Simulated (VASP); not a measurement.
A run of VASP 6.6.1 is set up as follows.

The input INCAR:

```
PREC = Accurate ; ENCUT = 520
EDIFF = 1E-8 ; ISMEAR = -1
SIGMA = 0.08 ; LREAL = F
LASPH = T ; NELM = 100
ALGO = Normal ; ISIF = 2
LWAVE = F ; LCHARG = F
GGA = PS ; LEFG = T
NBANDS = 16
```

KPOINTS

```
Automatic mesh
0
Gamma
  10 10 10
```

File POSCAR:

```
ThAs
1.0
    0.0000000000      3.0252939798      3.0252939798
    3.0252939798      0.0000000000      3.0252939798
    3.0252939798      3.0252939798      0.0000000000
Th As
1 1
Direct
    0.0000000000      0.0000000000      0.0000000000
    0.5000000000      0.5000000000      0.5000000000
```

Potentials or basis: VASP PAW PBE potentials, release 64 (Th, As).

Command:

```console
$ cat potpaw_PBE.64/Th/POTCAR potpaw_PBE.64/As/POTCAR > POTCAR
$ mpirun -np 1 vasp_std > vasp.out
```

Problem. Predict the band gap on the k mesh.

Solution. None (metal or under the smearing width).

Problem. Estimate the pressure.

Solution. -4.9 GPa.

Electric field gradients, principal values (V/Å²):
```csv
atom,Vxx,Vyy,Vzz
1 Th,0.000,0.000,0.001
2 As,0.000,0.000,0.000
```

Caveat: the PAW data sets were made with another functional, which shifts forces and pressure a little; spin-orbit coupling is left out, which moves the levels of the heavy elements.

Run time: the VASP run behind this (2 atoms in its input) took 50 s (wall time) on one MPI rank of Intel Xeon Platinum 8488C (Sapphire Rapids). The host was shared, so the time is rough.
